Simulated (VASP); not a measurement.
# A single sheet of ScHCl: what the settings do to the work function, part 5 of 5

Wanted: the error that each setting leaves in the work function or ionisation potential of a single sheet of ScHCl.

VASP 6.6.1, plane waves and PAW; the level of theory is named at each step.

So far, highest filled level below the vacuum (eV): step 2 (the base run, LDA) 4.14; step 12 (a lower cutoff, ENCUT 280, LDA) 4.14; step 13 (another smearing width, SIGMA 0.02, LDA) 4.14; step 14 (another smearing width, SIGMA 0.4, LDA) 4.26; step 16 (another level, functional PBE, disp none) 3.82.

**19. Another level, functional optB88-vdW, disp nonlocal**

This step: optB88-vdW; plane waves and PAW (Cl, Sc_sv, H) (VASP 6.6.1).

INCAR reads:

```
SYSTEM = ScHCl
PREC = Normal
ENCUT = 350
EDIFF = 1E-06
NELM = 120
ISMEAR = 0
SIGMA = 0.05
LREAL = .FALSE.
ALGO = Normal
GGA = BO
AGGAC = 0
LUSE_VDW = .TRUE.
PARAM1 = 0.1833333333
PARAM2 = 0.22
LASPH = .TRUE.
NBANDS = 25
LORBIT = 11
LWAVE = .FALSE.
LCHARG = .FALSE.
KPAR = 4
IDIPOL = 3
LDIPOL = .TRUE.
DIPOL = 0.5 0.5 0.5
LVHAR = .TRUE.
LVACPOTAV = .TRUE.
```

POSCAR reads:

```
ScHCl
1.0
    3.4952533660      0.0000000000      0.0000000000
   -1.7476266830      3.0269782080      0.0000000000
    0.0000000000      0.0000000000     20.7437988004
Cl Sc H
2 2 2
Direct
    0.3333333330      0.6666666670      0.6384461650
    0.3333333330      0.6666666670      0.3615538350
    0.6666666670      0.3333333330      0.5604788170
    0.0000000000      0.0000000000      0.4395211830
    0.0000000000      0.0000000000      0.5360099470
    0.6666666670      0.3333333330      0.4639900530
```

KPOINTS reads:

```
Automatic mesh
0
Gamma
9 9 1
0 0 0
```

PAW data sets: Cl, Sc_sv and H (PBE family, release 64).

Launch:

```bash
$ mpirun -np 4 vasp_std
```

Output:

```text
[banner, memory and clock lines left out]
running    4 mpi-ranks, on    1 nodes
[...]
|                                                                             |
|               ----> ADVICE to this user running VASP <----                  |
|                                                                             |
|     You have switched on vdW-DFT.                                           |
|     This routine was written and supplied by Jiri Klimes. We recommend      |
|     that you carefully read and cite the following publications:            |
|       J. Klimes, D.R. Bowler, A. Michelides                                 |
|          J. Phys.: Cond Matt. 22 022201 (2010)                              |
|       J. Klimes, D.R. Bowler, A. Michelides                                 |
|          Phys. Rev. B. 83, 195131 (2011)                                    |
|     and references therein.                                                 |
|                                                                             |

 [... a notice as in an earlier step ...]

 LDA part: xc-table for (Slater+PW92), standard interpolation
 POSCAR, INCAR and KPOINTS ok, starting setup
[...]
entering main loop
       N       E                     dE             d eps       ncg     rms          rms(c)
DAV:   1     0.467011630705E+03    0.46701E+03   -0.14955E+04   728   0.952E+02
DAV:   2     0.384092769655E+02   -0.42860E+03   -0.42298E+03   776   0.456E+02
DAV:   3    -0.233351523677E+02   -0.61744E+02   -0.59659E+02  1024   0.149E+02
DAV:   4    -0.261367696721E+02   -0.28016E+01   -0.27946E+01   880   0.285E+01
[...]
DAV:  28    -0.225039828186E+02    0.72206E-06   -0.10270E-05   588   0.315E-02    0.664E-04
DAV:  29    -0.225039812573E+02    0.15613E-05   -0.87442E-06   586   0.281E-02    0.571E-04
DAV:  30    -0.225039817728E+02   -0.51552E-06   -0.40206E-06   554   0.190E-02
 [... a notice as in an earlier step ...]

   1 F= -.22503982E+02 E0= -.22502941E+02  d E =-.208152E-02
```

The job ended after 2.2 min (4 MPI ranks of AMD EPYC 7R43, shared host; peak memory 1.3 GiB; 8.7 min of CPU time).

Parts of OUTCAR (step 19):

```text
  Total       -0.4615813     -0.4615813     -0.3838631     -0.0000000     -0.0000000      0.0000000
  in kB       -3.3696324     -3.3696324     -2.8022745     -0.0000000     -0.0000000      0.0000000
  external PRESSURE =      -3.1805131 kB  Pullay stress =       0.0000000 kB

 POSITION                                       TOTAL-FORCE (eV/Angst)
 -----------------------------------------------------------------------------------
     -0.00000      2.01799     13.24380         0.000000      0.000000      0.001342
     -0.00000      2.01799      7.50000        -0.000000      0.000000     -0.001342
      1.74763      1.00899     11.62646         0.000000      0.000000     -0.013583
      0.00000      0.00000      9.11734        -0.000000      0.000000      0.013583
      0.00000      0.00000     11.11888         0.000000      0.000000     -0.007837
      1.74763      1.00899      9.62492        -0.000000      0.000000      0.007837
 -----------------------------------------------------------------------------------
    total drift:                                0.000002      0.000005      0.000196

  FREE ENERGIE OF THE ION-ELECTRON SYSTEM (eV)
  ---------------------------------------------------
  free  energy   TOTEN  =       -22.5039817728 eV

  energy  without entropy=      -22.5019002570  energy(sigma->0) =      -22.50294101

[... 2 parts as in an earlier step ...]

[... 1 further part left out ...]
[key lines of the parts left out:]
E-fermi :  -0.3026
```

Against the base run its depth below the vacuum changes by -0.06 eV.

**20. Another level, functional r2SCAN, disp none**

This step: r2SCAN; plane waves and PAW (Cl, Sc_sv, H) (VASP 6.6.1).

INCAR: that of step 19 with these lines changed.

```diff
@@ -9,7 +9,3 @@
 ALGO = Normal
-GGA = BO
-AGGAC = 0
-LUSE_VDW = .TRUE.
-PARAM1 = 0.1833333333
-PARAM2 = 0.22
+METAGGA = R2SCAN
 LASPH = .TRUE.
```

POSCAR is that of step 19.

KPOINTS is that of step 19.

Launch:

```bash
$ mpirun -np 4 vasp_std
```

Output:

```text
[banner, memory and clock lines left out]
running    4 mpi-ranks, on    1 nodes
[...]
[... a notice as in an earlier step ...]

 LDA part: xc-table for (None), standard interpolation
 POSCAR, INCAR and KPOINTS ok, starting setup
[...]
entering main loop
       N       E                     dE             d eps       ncg     rms          rms(c)
DAV:   1     0.434970203406E+03    0.43497E+03   -0.15440E+04   752   0.961E+02
DAV:   2    -0.136060214578E+01   -0.43633E+03   -0.43140E+03   808   0.474E+02
DAV:   3    -0.604366149797E+02   -0.59076E+02   -0.57893E+02  1008   0.148E+02
DAV:   4    -0.629711973373E+02   -0.25346E+01   -0.25265E+01   904   0.282E+01
[...]
DAV:  18    -0.510016813993E+02   -0.32648E-04   -0.44425E-06   653   0.195E-02    0.302E-03
DAV:  19    -0.510016850134E+02   -0.36141E-05   -0.20011E-06   652   0.139E-02    0.395E-03
DAV:  20    -0.510016859252E+02   -0.91181E-06   -0.15777E-06   616   0.125E-02
 [... a notice as in an earlier step ...]

   1 F= -.51001686E+02 E0= -.51001005E+02  d E =-.136132E-02
```

Elapsed: 67 s, on 4 MPI ranks; peak memory 0.66 GiB.

From OUTCAR (step 20):

```text
  Total       -0.1742069     -0.1742069     -0.3034573     -0.0000000      0.0000000      0.0000000
  in kB       -1.2717438     -1.2717438     -2.2152968     -0.0000000      0.0000000      0.0000000
  external PRESSURE =      -1.5862615 kB  Pullay stress =       0.0000000 kB

 POSITION                                       TOTAL-FORCE (eV/Angst)
 -----------------------------------------------------------------------------------
     -0.00000      2.01799     13.24380         0.000000     -0.000000      0.007217
     -0.00000      2.01799      7.50000        -0.000000     -0.000000     -0.007217
      1.74763      1.00899     11.62646         0.000000     -0.000000     -0.014627
      0.00000      0.00000      9.11734         0.000000     -0.000000      0.014627
      0.00000      0.00000     11.11888         0.000000      0.000000      0.019608
      1.74763      1.00899      9.62492        -0.000000      0.000000     -0.019608
 -----------------------------------------------------------------------------------
    total drift:                               -0.000003     -0.000003      0.000194

  FREE ENERGIE OF THE ION-ELECTRON SYSTEM (eV)
  ---------------------------------------------------
  free  energy   TOTEN  =       -51.0016859252 eV

  energy  without entropy=      -51.0003246089  energy(sigma->0) =      -51.00100527

[... 2 parts as in an earlier step ...]

[... 1 further part left out ...]
[key lines of the parts left out:]
E-fermi :   0.0261
```

Against the base run its depth below the vacuum changes by -0.40 eV.

**21. Comparing the runs**

Times are for 4 MPI ranks of AMD EPYC 7R43, shared host. The runs compared:

```
no.  functional  highest filled level below the vacuum (eV)     time  memory (GiB)
  1         PBE                                       3.818     24 s          0.61
  2      PBEsol                                       3.871     22 s          0.62
  3        RPBE                                       3.689     21 s          0.61
  4  optB88-vdW                                       4.077  2.2 min           1.3
  5      r2SCAN                                       3.743     67 s          0.66
```

**22. All runs together**

This step: slab, study of settings, base LDA; plane waves and PAW (VASP 6.6.1).

No new run; the numbers come from the runs before.

Numbers from this step:

```yaml
highest_filled_level_below_the_vacuum: 4.141 eV
```

Energies of other functionals are not comparable and are left out. All runs:

```
change from the base run  level below the vacuum (eV)  shift (eV)  energy change (meV/atom)  core seconds
                    base                        4.141           0                         0            76
              mesh 3 x 3                        4.018      -0.123                       5.2          24.8
              mesh 6 x 6                        4.182        0.04                      -1.9          53.6
            mesh 12 x 12                        4.096      -0.045                      -0.8           116
              vacuum 5 A                            -           -                      -1.7          34.4
              vacuum 8 A                        4.138      -0.004                      -0.1          45.6
             vacuum 24 A                        4.143       0.002                       0.1           124
           cutoff 210 eV                        4.131       -0.01                      38.2          37.6
           cutoff 280 eV                        4.141           0                       4.1          59.2
        smearing 0.02 eV                        4.139      -0.002                       0.1            84
         smearing 0.4 eV                        4.263       0.121                      -0.9            80
                     PBE                        3.818      -0.324                         -            96
                  PBEsol                        3.871       -0.27                         -            88
                    RPBE                        3.689      -0.453                         -            84
              optB88-vdW                        4.077      -0.065                         -           524
                  r2SCAN                        3.743      -0.399                         -           268
```

**23. What came out**

* highest filled level below the vacuum: 4.14 eV

In words: The base run puts the highest filled level 4.14 eV below the vacuum at the upper face. Among the meshes tried the largest shift is -0.12 eV (mesh 3 x 3, at 0.33 times the cost). The vacuum widths shift it by about 0.01 eV or less. The lower cutoffs shift it by about 0.01 eV or less. Among the smearing widths the largest shift is 0.12 eV (smearing 0.4 eV, at 1.1 times the cost). With vacuum 5 A no flat vacuum forms, so no level is given there, and the line on vacuum widths holds for the others alone. The densest mesh still moves the level by -0.04 eV, so the base mesh is converged no better than that. The functionals span 0.45 eV, from RPBE to LDA. The program warns that it found no field-free region at its default tolerance, also in runs whose level could not be checked against a flat part of the potential; that adds doubt to those levels. The thickness of the slab was not varied, and the small cell can't reconstruct. Costs come from a shared host, and the base run also writes a finer density of states, so small ratios mean little. All runs hold the atoms as cut and share one family of PAW data sets, so relaxation and each functional's own lattice are left out. LASPH is on in the runs with optB88-vdW and r2SCAN and off in those with LDA, PBE, PBEsol and RPBE, so these rows differ in more than the functional.

[Lines on the potential files, build, host, timing and source positions are cut from VASP's logs without a mark.]

[Logs are printed without paths, hosts, clocks, repeated set-up lines and the standing remarks that a program may print on its own settings, such as how far it seeks lower states.]

[Hosts, paths, dates, database ids (printed as entryN), source tags and the programs' standing remarks are cut or masked in the printed files.]

[Runs that stopped without an error message from VASP are left out.]

[In band tables of VASP the shares of atoms and orbitals are scaled to a sum of 1 inside the atoms' spheres.]
